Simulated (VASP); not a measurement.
# CeO2: structure and properties in VASP, part 10 of 11

What structure and properties does PBE + U give CeO2, and how near are they to the measured ones? The start is a cell from a database of measured crystal structures.

VASP 6.6.1, plane waves and PAW; the level of theory is named at each step.

Still holding for the runs below: DFT+U on an f shell has many metastable occupations, and no search among them was made.

So far, gap on the k-mesh (eV): step 2 (full relaxation (PBE + U)) 2.37; step 6 (density of states (PBE + U)) 2.29; step 8 (volume scan with PBE + U, volume scale 0.94) 2.59; step 9 (volume scan with PBE + U, volume scale 0.96) 2.52; step 17 (optical spectrum (PBE + U)) 2.25. The relaxed cell has a = 5.501 Å (conventional setting).

### Step 18. Independent-particle dielectric function (PBE + U)

Level of this step: PBE, DFT+U (Ce f 5 eV), spin-polarised from a ferromagnetic start (one magnetic atom a cell); plane waves and PAW (Ce, O) (VASP).

LOPTICS sums transitions from filled to empty bands. The mesh is finer than in the run before.

The input, INCAR:

```
SYSTEM = CeO2
PREC = Accurate
ENCUT = 520
EDIFF = 1E-06
NELM = 100
ISMEAR = 0
SIGMA = 0.05
LREAL = .FALSE.
ALGO = Normal
GGA = PE
NBANDS = 36
ISPIN = 2
MAGMOM = 1 0 0
LDAU = .TRUE.
LDAUTYPE = 2
LDAUL = 3 -1
LDAUU = 5 0
LDAUJ = 0 0
LDAUPRINT = 1
LASPH = .TRUE.
LMAXMIX = 6
LORBIT = 11
LWAVE = .FALSE.
LCHARG = .FALSE.
KPAR = 2
LOPTICS = .TRUE.
NEDOS = 1500
CSHIFT = 0.1
```

The input, POSCAR:

```
CeO2
1.0
    0.0000000000      2.7505831653      2.7505831653
    2.7505831653      0.0000000000      2.7505831653
    2.7505831653      2.7505831653      0.0000000000
Ce O
1 2
Direct
    0.0000000000      0.0000000000      0.0000000000
    0.2500000000      0.2500000000      0.2500000000
    0.7500000000      0.7500000000      0.7500000000
```

The input, KPOINTS:

```
Automatic mesh
0
Gamma
9 9 9
0 0 0
```

Potentials, in the order of the species: Ce and O (PBE family, release 64).

On the command line:

```sh
$ mpirun -np 2 vasp_std
```

The log of the run:

```text
[... set-up lines as in an earlier step ...]
 entering main loop
       N       E                     dE             d eps       ncg     rms          rms(c)
DAV:   1     0.199244749674E+03    0.19924E+03   -0.99438E+03  5896   0.840E+02
DAV:   2    -0.992627812203E+01   -0.20917E+03   -0.16907E+03  5256   0.206E+02
DAV:   3    -0.305752283322E+02   -0.20649E+02   -0.20006E+02  5860   0.715E+01
DAV:   4    -0.310809226385E+02   -0.50569E+00   -0.50254E+00  7512   0.902E+00
DAV:   5    -0.310965085890E+02   -0.15586E-01   -0.15548E-01  7600   0.118E+00    0.240E+01
DAV:   6    -0.251978696293E+02    0.58986E+01   -0.15973E+01  7128   0.246E+01    0.108E+01
DAV:   7    -0.249210548235E+02    0.27681E+00   -0.40169E+00  6936   0.244E+01    0.123E+01
DAV:   8    -0.245305879669E+02    0.39047E+00   -0.50431E-01  6828   0.450E+00    0.820E+00
DAV:   9    -0.245312931109E+02   -0.70514E-03   -0.11437E+00  7500   0.908E+00    0.578E+00
DAV:  10    -0.243974473924E+02    0.13385E+00   -0.11941E-01  6920   0.274E+00    0.348E+00
DAV:  11    -0.243327954835E+02    0.64652E-01   -0.61615E-02  7156   0.219E+00    0.123E+00
DAV:  12    -0.243253876122E+02    0.74079E-02   -0.20608E-02  8128   0.105E+00    0.306E-01
DAV:  13    -0.243252334842E+02    0.15413E-03   -0.23823E-03  8004   0.311E-01    0.195E-01
DAV:  14    -0.243260129844E+02   -0.77950E-03   -0.11189E-03  7776   0.275E-01    0.315E-01
DAV:  15    -0.243259069735E+02    0.10601E-03   -0.24676E-04  5664   0.861E-02    0.281E-01
DAV:  16    -0.243252579818E+02    0.64899E-03   -0.39037E-04  5904   0.176E-01    0.145E-01
DAV:  17    -0.243250887278E+02    0.16925E-03   -0.18672E-04  7512   0.109E-01    0.577E-02
DAV:  18    -0.243250855090E+02    0.32188E-05   -0.10823E-05  5964   0.141E-02    0.541E-02
DAV:  19    -0.243250604695E+02    0.25040E-04   -0.31806E-05  7000   0.492E-02    0.836E-03
DAV:  20    -0.243250599504E+02    0.51915E-06   -0.28139E-06  6888   0.108E-02
   1 F= -.24325060E+02 E0= -.24325060E+02  d E =-.480274E-11  mag=     0.0000
 optical routines
 imaginary and real dielectric function
 recalculating local potential from charge density
 direction            1
 direction            2
 direction            3
```

The job ended after 2.7 min (2 MPI ranks of AMD EPYC 7R43, shared host; peak memory 0.58 GiB).

Parts of OUTCAR (step 18):

```text
   k-points           NKPTS =     35   k-points in BZ     NKDIM =     35   number of bands    NBANDS=     36

   NELECT =      24.0000    total number of electrons

atom =   1  type =  1  l = 3

 onsite density matrix

spin component  1

  0.0386  0.0000  0.0103 -0.0000 -0.0000  0.0000  0.0000
  0.0000  0.1384 -0.0000  0.0000  0.0000 -0.0000 -0.0000
  0.0103 -0.0000  0.0333  0.0000  0.0000 -0.0000 -0.0000
 -0.0000  0.0000  0.0000  0.0467  0.0000  0.0000 -0.0000
 -0.0000  0.0000  0.0000  0.0000  0.0333  0.0000 -0.0103
  0.0000 -0.0000 -0.0000  0.0000  0.0000  0.0253 -0.0000
  0.0000 -0.0000 -0.0000 -0.0000 -0.0103 -0.0000  0.0386

spin component  2

  0.0386  0.0000  0.0103 -0.0000 -0.0000  0.0000  0.0000
  0.0000  0.1384 -0.0000  0.0000  0.0000 -0.0000 -0.0000
  0.0103 -0.0000  0.0333  0.0000  0.0000 -0.0000 -0.0000
 -0.0000  0.0000  0.0000  0.0466  0.0000  0.0000 -0.0000
 -0.0000  0.0000  0.0000  0.0000  0.0333  0.0000 -0.0103
  0.0000 -0.0000 -0.0000  0.0000  0.0000  0.0253 -0.0000
  0.0000 -0.0000 -0.0000 -0.0000 -0.0103 -0.0000  0.0386

 occupancies and eigenvectors

  o =  0.0253  v =  0.0000  0.0000  0.0000  0.0000  0.0000  0.0000  0.0000 -0.0024  0.0000  0.0030  0.0000 -0.7906  0.0022 -0.6124      0.0000  0.0000  0.0000  0.0000  0.0000  0.0000  0.0000  0.0000  0.0000  0.0000  0.0000  0.0000  0.0000  0.0000
  o =  0.0253  v =  0.0000  0.0000  0.0000  0.0000  0.0000  0.0000  0.0000  0.6124  0.0000 -0.7905  0.0000 -0.0031 -0.0072 -0.0024      0.0000  0.0000  0.0000  0.0000  0.0000  0.0000  0.0000  0.0000  0.0000  0.0000  0.0000  0.0000  0.0000  0.0000
  o =  0.0253  v =  0.0000  0.0000  0.0000  0.0000  0.0000  0.0000  0.0000 -0.0044 -0.0000  0.0057 -0.0000 -0.0017 -1.0000 -0.0013      0.0000  0.0000  0.0000  0.0000  0.0000  0.0000  0.0000  0.0000  0.0000  0.0000  0.0000  0.0000  0.0000  0.0000
  o =  0.0253  v = -0.0029  0.0000  0.0038  0.0000 -0.7905 -0.0064 -0.6124  0.0000  0.0000  0.0000  0.0000  0.0000  0.0000  0.0000      0.0000  0.0000  0.0000  0.0000  0.0000  0.0000  0.0000  0.0000  0.0000  0.0000  0.0000  0.0000  0.0000  0.0000
  o =  0.0253  v =  0.6123  0.0000 -0.7905  0.0000 -0.0037 -0.0098 -0.0029  0.0000  0.0000  0.0000  0.0000  0.0000  0.0000  0.0000      0.0000  0.0000  0.0000  0.0000  0.0000  0.0000  0.0000  0.0000  0.0000  0.0000  0.0000  0.0000  0.0000  0.0000
  o =  0.0253  v =  0.0060  0.0000 -0.0078 -0.0000 -0.0051  0.9999 -0.0039  0.0000  0.0000  0.0000  0.0000  0.0000  0.0000  0.0000      0.0000  0.0000  0.0000  0.0000  0.0000  0.0000  0.0000  0.0000  0.0000  0.0000  0.0000  0.0000  0.0000  0.0000
  o =  0.0466  v =  0.0000  0.0000  0.0000  0.0000  0.0000  0.0000  0.0000  0.0001 -0.0000  0.0001  1.0000 -0.0009 -0.0000  0.0011      0.0000  0.0000  0.0000  0.0000  0.0000  0.0000  0.0000  0.0000  0.0000  0.0000  0.0000  0.0000  0.0000  0.0000
  o =  0.0466  v =  0.0000  0.0000  0.0000  0.0000  0.0000  0.0000  0.0000 -0.0002  0.0000 -0.0002 -0.0015 -0.6124  0.0000  0.7906      0.0000  0.0000  0.0000  0.0000  0.0000  0.0000  0.0000  0.0000  0.0000  0.0000  0.0000  0.0000  0.0000  0.0000
  o =  0.0466  v =  0.0000  0.0000  0.0000  0.0000  0.0000  0.0000  0.0000  0.7906 -0.0000  0.6124 -0.0001 -0.0002 -0.0000  0.0002      0.0000  0.0000  0.0000  0.0000  0.0000  0.0000  0.0000  0.0000  0.0000  0.0000  0.0000  0.0000  0.0000  0.0000
  o =  0.0467  v =  0.0001 -0.0000  0.0001  1.0000 -0.0006  0.0000  0.0008  0.0000  0.0000  0.0000  0.0000  0.0000  0.0000  0.0000      0.0000  0.0000  0.0000  0.0000  0.0000  0.0000  0.0000  0.0000  0.0000  0.0000  0.0000  0.0000  0.0000  0.0000
  o =  0.0467  v = -0.0002  0.0000 -0.0001 -0.0010 -0.6124 -0.0000  0.7906  0.0000  0.0000  0.0000  0.0000  0.0000  0.0000  0.0000      0.0000  0.0000  0.0000  0.0000  0.0000  0.0000  0.0000  0.0000  0.0000  0.0000  0.0000  0.0000  0.0000  0.0000
  o =  0.0467  v =  0.7906 -0.0000  0.6124 -0.0001 -0.0001 -0.0000  0.0002  0.0000  0.0000  0.0000  0.0000  0.0000  0.0000  0.0000      0.0000  0.0000  0.0000  0.0000  0.0000  0.0000  0.0000  0.0000  0.0000  0.0000  0.0000  0.0000  0.0000  0.0000
  o =  0.1384  v =  0.0000  0.0000  0.0000  0.0000  0.0000  0.0000  0.0000 -0.0000 -1.0000 -0.0000 -0.0000 -0.0000  0.0000  0.0000      0.0000  0.0000  0.0000  0.0000  0.0000  0.0000  0.0000  0.0000  0.0000  0.0000  0.0000  0.0000  0.0000  0.0000
  o =  0.1384  v = -0.0000 -1.0000 -0.0000 -0.0000 -0.0000 -0.0000  0.0000  0.0000  0.0000  0.0000  0.0000  0.0000  0.0000  0.0000      0.0000  0.0000  0.0000  0.0000  0.0000  0.0000  0.0000  0.0000  0.0000  0.0000  0.0000  0.0000  0.0000  0.0000

 E-fermi :   5.3515

 spin component 1
 k-point     1 :       0.0000    0.0000    0.0000
  band No.  band energies     occupation
    ...
      8       1.3843      1.00000
      9       1.3843      1.00000
     10       4.7388      1.00000
     11       4.7388      1.00000
     12       4.7388      1.00000
     13       7.5470      0.00000
     14       7.8961      0.00000
     15       7.8961      0.00000
     16       7.8961      0.00000
     17       8.2601      0.00000
    ...

 k-point     2 :       0.1111    0.0000    0.0000
  band No.  band energies     occupation
    ...
      8       1.4954      1.00000
      9       1.6802      1.00000
     10       4.5959      1.00000
     11       4.6690      1.00000
     12       4.6690      1.00000
     13       7.5602      0.00000
     14       7.8812      0.00000
     15       7.8812      0.00000
     16       7.8971      0.00000
     17       8.1673      0.00000
    ...

  Total       -0.0046982     -0.0046982     -0.0046982      0.0000000      0.0000000      0.0000000
  in kB       -0.1808580     -0.1808580     -0.1808580      0.0000000      0.0000000      0.0000000
  external PRESSURE =      -0.1808580 kB  Pullay stress =       0.0000000 kB

 POSITION                                       TOTAL-FORCE (eV/Angst)
 -----------------------------------------------------------------------------------
      0.00000      0.00000      0.00000        -0.000000      0.000000     -0.000000
      1.37529      1.37529      1.37529         0.000000      0.000000      0.000000
      4.12587      4.12587      4.12587        -0.000000     -0.000000     -0.000000
 -----------------------------------------------------------------------------------
    total drift:                                0.000000     -0.000000      0.000000

  FREE ENERGIE OF THE ION-ELECTRON SYSTEM (eV)
  ---------------------------------------------------
  free  energy   TOTEN  =       -24.3250599504 eV

  energy  without entropy=      -24.3250599503  energy(sigma->0) =      -24.32505995

 plasma frequency squared (from intraband transitions) (eV^2)
  --------------------------------------------------------------------------------------
       0.000      -0.000      -0.000
      -0.000       0.000      -0.000
      -0.000      -0.000       0.000

 magnetization (x)
# of ion       s       p       d       f       tot
--------------------------------------------------
    1       -0.000   0.000   0.000   0.000  -0.000
    2       -0.000  -0.000   0.000   0.000  -0.000
    3       -0.000  -0.000   0.000   0.000  -0.000
--------------------------------------------------
tot         -0.000  -0.000   0.000   0.000  -0.000

[... 7 parts as in an earlier step ...]

[... 10 further parts left out ...]
```

This step gave:

```
SCF cycles                     : 20
irreducible k-points           : 35
Fermi energy                   : 5.351 eV
pressure                       : -0.01809 GPa
valence top at k               : -0.2222, 0.2222, 0
conduction bottom at k         : 0.4444, 0, 0
least direct gap at k          : -0.3333, 0.2222, 0
gap on the k-mesh              : 2.290 eV
least direct gap on the k-mesh : 2.454 eV
```

The imaginary dielectric function, xx has structure finer than the step of the table below, so its rows give means over 1 eV, whole bins alone (the curve runs from 0 to 25.0 eV). Peaks (eV: height): 3.0: 8.53, 6.8: 4.27, 9.0: 9.91, 10.8: 5.59, 20.1: 3.04.

Imaginary dielectric function, xx against photon energy; means over each step:

| photon energy (eV) | imaginary dielectric function, xx |
| --- | --- |
| 1 | 0.0707 |
| 2 | 0.502 |
| 3 | 6.30 |
| 4 | 4.39 |
| 5 | 3.60 |
| 6 | 2.88 |
| 7 | 3.49 |
| 8 | 5.06 |
| 9 | 8.14 |
| 10 | 4.58 |
| 11 | 4.38 |
| 12 | 1.68 |
| 13 | 0.667 |
| 14 | 0.480 |
| 15 | 0.716 |
| 16 | 0.804 |
| 17 | 0.679 |
| 18 | 0.849 |
| 19 | 1.92 |
| 20 | 2.43 |
| 21 | 2.18 |
| 22 | 2.69 |
| 23 | 2.39 |
| 24 | 2.34 |

Table of real dielectric function, xx by photon energy:

photon energy (eV), real dielectric function, xx and a bar from the least value:
```
        0        6.7 #########################
        1        7.0 ##########################
        2        8.5 ##############################
        3        7.4 ###########################
        4        3.4 ###############
        5        3.7 ################
        6        3.9 #################
        7        3.6 ################
        8        5.6 ######################
        9        1.1 #########
       10        0.0 #####
       11       -1.9 
       12       -1.5 #
       13       -0.5 ####
       14        0.3 ######
       15        0.8 ########
       16        1.2 #########
       17        1.4 ##########
       18        1.9 ###########
       19        2.5 #############
       20        1.9 ###########
       21        1.4 ##########
       22        0.9 ########
       23        0.0 ######
       24        0.4 #######
```

### Step 19. Core-level energies (PBE + U)

Core levels shift with the potential at each site, so they tell like atoms on unlike sites apart.

INCAR: that of step 18 with these lines changed.

```diff
@@ -10,3 +10,3 @@
 GGA = PE
-NBANDS = 36
+NBANDS = 19
 ISPIN = 2
@@ -25,4 +25,2 @@
 KPAR = 2
-LOPTICS = .TRUE.
-NEDOS = 1500
-CSHIFT = 0.1
+ICORELEVEL = 1
```

POSCAR is that of step 18.

The input, KPOINTS:

```
Automatic mesh
0
Gamma
6 6 6
0 0 0
```

On the command line:

```sh
$ mpirun -np 2 vasp_std
```

The log of the run:

```text
[... set-up lines as in an earlier step ...]
 entering main loop
       N       E                     dE             d eps       ncg     rms          rms(c)
[... 22 cycles as in an earlier step ...]
   1 F= -.24325102E+02 E0= -.24325102E+02  d E =-.175586E-11  mag=     0.0000
```

Elapsed: 55 s, on 2 MPI ranks; peak memory 0.35 GiB.

Parts of OUTCAR (step 19):

```text
   NELECT =      24.0000    total number of electrons

atom =   1  type =  1  l = 3

 onsite density matrix

spin component  1

  0.0386  0.0000  0.0103  0.0000  0.0000  0.0000 -0.0000
  0.0000  0.1384 -0.0000 -0.0000 -0.0000  0.0000 -0.0000
  0.0103 -0.0000  0.0333 -0.0000  0.0000 -0.0000  0.0000
  0.0000 -0.0000 -0.0000  0.0467  0.0000 -0.0000  0.0000
  0.0000 -0.0000  0.0000  0.0000  0.0333  0.0000 -0.0103
  0.0000  0.0000 -0.0000 -0.0000  0.0000  0.0253  0.0000
 -0.0000 -0.0000  0.0000  0.0000 -0.0103  0.0000  0.0386

spin component  2

 occupancies and eigenvectors

  o =  0.0253  v = -0.0024 -0.0000  0.0032  0.0000 -0.0077  0.9999 -0.0060  0.0000  0.0000  0.0000  0.0000  0.0000  0.0000  0.0000      0.0000  0.0000  0.0000  0.0000  0.0000  0.0000  0.0000  0.0000  0.0000  0.0000  0.0000  0.0000  0.0000  0.0000
  o =  0.0253  v =  0.6122  0.0000 -0.7903 -0.0000  0.0199  0.0042  0.0154  0.0000  0.0000  0.0000  0.0000  0.0000  0.0000  0.0000      0.0000  0.0000  0.0000  0.0000  0.0000  0.0000  0.0000  0.0000  0.0000  0.0000  0.0000  0.0000  0.0000  0.0000
  o =  0.0253  v = -0.0155  0.0000  0.0200  0.0000  0.7903  0.0096  0.6121  0.0000  0.0000  0.0000  0.0000  0.0000  0.0000  0.0000      0.0000  0.0000  0.0000  0.0000  0.0000  0.0000  0.0000  0.0000  0.0000  0.0000  0.0000  0.0000  0.0000  0.0000
  o =  0.0253  v =  0.0000  0.0000  0.0000  0.0000  0.0000  0.0000  0.0000 -0.6120  0.0000  0.7901  0.0000 -0.0250  0.0148 -0.0194      0.0000  0.0000  0.0000  0.0000  0.0000  0.0000  0.0000  0.0000  0.0000  0.0000  0.0000  0.0000  0.0000  0.0000
  o =  0.0253  v =  0.0000  0.0000  0.0000  0.0000  0.0000  0.0000  0.0000  0.0196 -0.0000 -0.0253 -0.0000 -0.7899  0.0270 -0.6118      0.0000  0.0000  0.0000  0.0000  0.0000  0.0000  0.0000  0.0000  0.0000  0.0000  0.0000  0.0000  0.0000  0.0000
  o =  0.0253  v =  0.0000  0.0000  0.0000  0.0000  0.0000  0.0000  0.0000  0.0085 -0.0000 -0.0110  0.0000  0.0217  0.9995  0.0168      0.0000  0.0000  0.0000  0.0000  0.0000  0.0000  0.0000  0.0000  0.0000  0.0000  0.0000  0.0000  0.0000  0.0000
  o =  0.0467  v =  0.7905 -0.0000  0.6123 -0.0062 -0.0054 -0.0000  0.0069  0.0000  0.0000  0.0000  0.0000  0.0000  0.0000  0.0000      0.0000  0.0000  0.0000  0.0000  0.0000  0.0000  0.0000  0.0000  0.0000  0.0000  0.0000  0.0000  0.0000  0.0000
  o =  0.0467  v =  0.0053 -0.0000  0.0041  0.9987  0.0308 -0.0000 -0.0398  0.0000  0.0000  0.0000  0.0000  0.0000  0.0000  0.0000      0.0000  0.0000  0.0000  0.0000  0.0000  0.0000  0.0000  0.0000  0.0000  0.0000  0.0000  0.0000  0.0000  0.0000
  o =  0.0467  v = -0.0067 -0.0000 -0.0052  0.0504 -0.6116 -0.0000  0.7895  0.0000  0.0000  0.0000  0.0000  0.0000  0.0000  0.0000      0.0000  0.0000  0.0000  0.0000  0.0000  0.0000  0.0000  0.0000  0.0000  0.0000  0.0000  0.0000  0.0000  0.0000
  o =  0.0467  v =  0.0000  0.0000  0.0000  0.0000  0.0000  0.0000  0.0000 -0.0034  0.0000 -0.0026  1.0000  0.0027 -0.0000 -0.0035      0.0000  0.0000  0.0000  0.0000  0.0000  0.0000  0.0000  0.0000  0.0000  0.0000  0.0000  0.0000  0.0000  0.0000
  o =  0.0467  v =  0.0000  0.0000  0.0000  0.0000  0.0000  0.0000  0.0000 -0.7905 -0.0000 -0.6123 -0.0044  0.0047  0.0000 -0.0061      0.0000  0.0000  0.0000  0.0000  0.0000  0.0000  0.0000  0.0000  0.0000  0.0000  0.0000  0.0000  0.0000  0.0000
  o =  0.0467  v =  0.0000  0.0000  0.0000  0.0000  0.0000  0.0000  0.0000 -0.0061 -0.0000 -0.0047  0.0044 -0.6123 -0.0000  0.7905      0.0000  0.0000  0.0000  0.0000  0.0000  0.0000  0.0000  0.0000  0.0000  0.0000  0.0000  0.0000  0.0000  0.0000
  o =  0.1384  v =  0.0000  1.0000  0.0000  0.0000 -0.0000  0.0000 -0.0000  0.0000  0.0000  0.0000  0.0000  0.0000  0.0000  0.0000      0.0000  0.0000  0.0000  0.0000  0.0000  0.0000  0.0000  0.0000  0.0000  0.0000  0.0000  0.0000  0.0000  0.0000
  o =  0.1384  v =  0.0000  0.0000  0.0000  0.0000  0.0000  0.0000  0.0000  0.0000  1.0000  0.0000  0.0000  0.0000 -0.0000 -0.0000      0.0000  0.0000  0.0000  0.0000  0.0000  0.0000  0.0000  0.0000  0.0000  0.0000  0.0000  0.0000  0.0000  0.0000

 the core state eigenenergies are
   1-  1s -40250.5079  2s  -6437.3053  2p  -5763.5165  3s  -1380.0097  3p  -1165.8420
       3d   -861.9422  4s   -271.5932  4p   -201.5079  4d   -100.6495
   2-  1s   -498.4634
   3-  1s   -498.4634

 E-fermi :   5.2670

 spin component 1
 k-point     1 :       0.0000    0.0000    0.0000
  band No.  band energies     occupation
    ...
      8       1.3849      1.00000
      9       1.3849      1.00000
     10       4.7396      1.00000
     11       4.7396      1.00000
     12       4.7396      1.00000
     13       7.5470      0.00000
     14       7.8960      0.00000
     15       7.8960      0.00000
     16       7.8960      0.00000
     17       8.2602      0.00000
    ...

 k-point     2 :       0.1667    0.0000    0.0000
  band No.  band energies     occupation
    ...
      8       1.6208      1.00000
      9       2.0152      1.00000
     10       4.4523      1.00000
     11       4.5985      1.00000
     12       4.5985      1.00000
     13       7.5766      0.00000
     14       7.8578      0.00000
     15       7.8578      0.00000
     16       7.8981      0.00000
     17       8.0730      0.00000
    ...

[... 14 parts as in an earlier step ...]

[... 12 further parts left out ...]
```

These are scalar-relativistic Kohn-Sham levels of the ground state, with no core hole, so they are not binding energies.

Numbers from this step:

```
SCF cycles                     : 22
bands                          : 19
irreducible k-points           : 16
Fermi energy                   : 5.267 eV
pressure                       : -0.07366 GPa
valence top at k               : 0.5, 0.3333, 0.1667
conduction bottom at k         : 0.5, 0, 0
least direct gap at k          : -0.3333, 0.1667, 0
gap on the k-mesh              : 2.368 eV
least direct gap on the k-mesh : 2.514 eV
```

Kohn-Sham core levels. Core levels, by row:

| atom | shell | level below the valence-band top (eV) |
| --- | --- | --- |
| Ce1 | 1s | 40256 |
| Ce1 | 2s | 6442 |
| Ce1 | 2p | 5769 |
| Ce1 | 3s | 1385 |
| Ce1 | 3p | 1171 |
| Ce1 | 3d | 867 |
| Ce1 | 4s | 276.6 |
| Ce1 | 4p | 206.5 |
| Ce1 | 4d | 105.7 |
| O2 | 1s | 503.5 |
| O3 | 1s | 503.5 |

Atoms of one element give levels within 0.1 eV of each other.

(Continued in part 11 of 11.)

[Lines on the potential files, build, host, timing and source positions are cut from VASP's logs without a mark.]

[Logs are printed without paths, hosts, clocks, repeated set-up lines and the standing remarks that a program may print on its own settings, such as how far it seeks lower states.]

[Hosts, paths, dates, database ids (printed as entryN), source tags and the programs' standing remarks are cut or masked in the printed files.]

[A measured line is paired with the nearest computed mode of its activity, which favours agreement.]

[In band tables of VASP the shares of atoms and orbitals are scaled to a sum of 1 inside the atoms' spheres.]
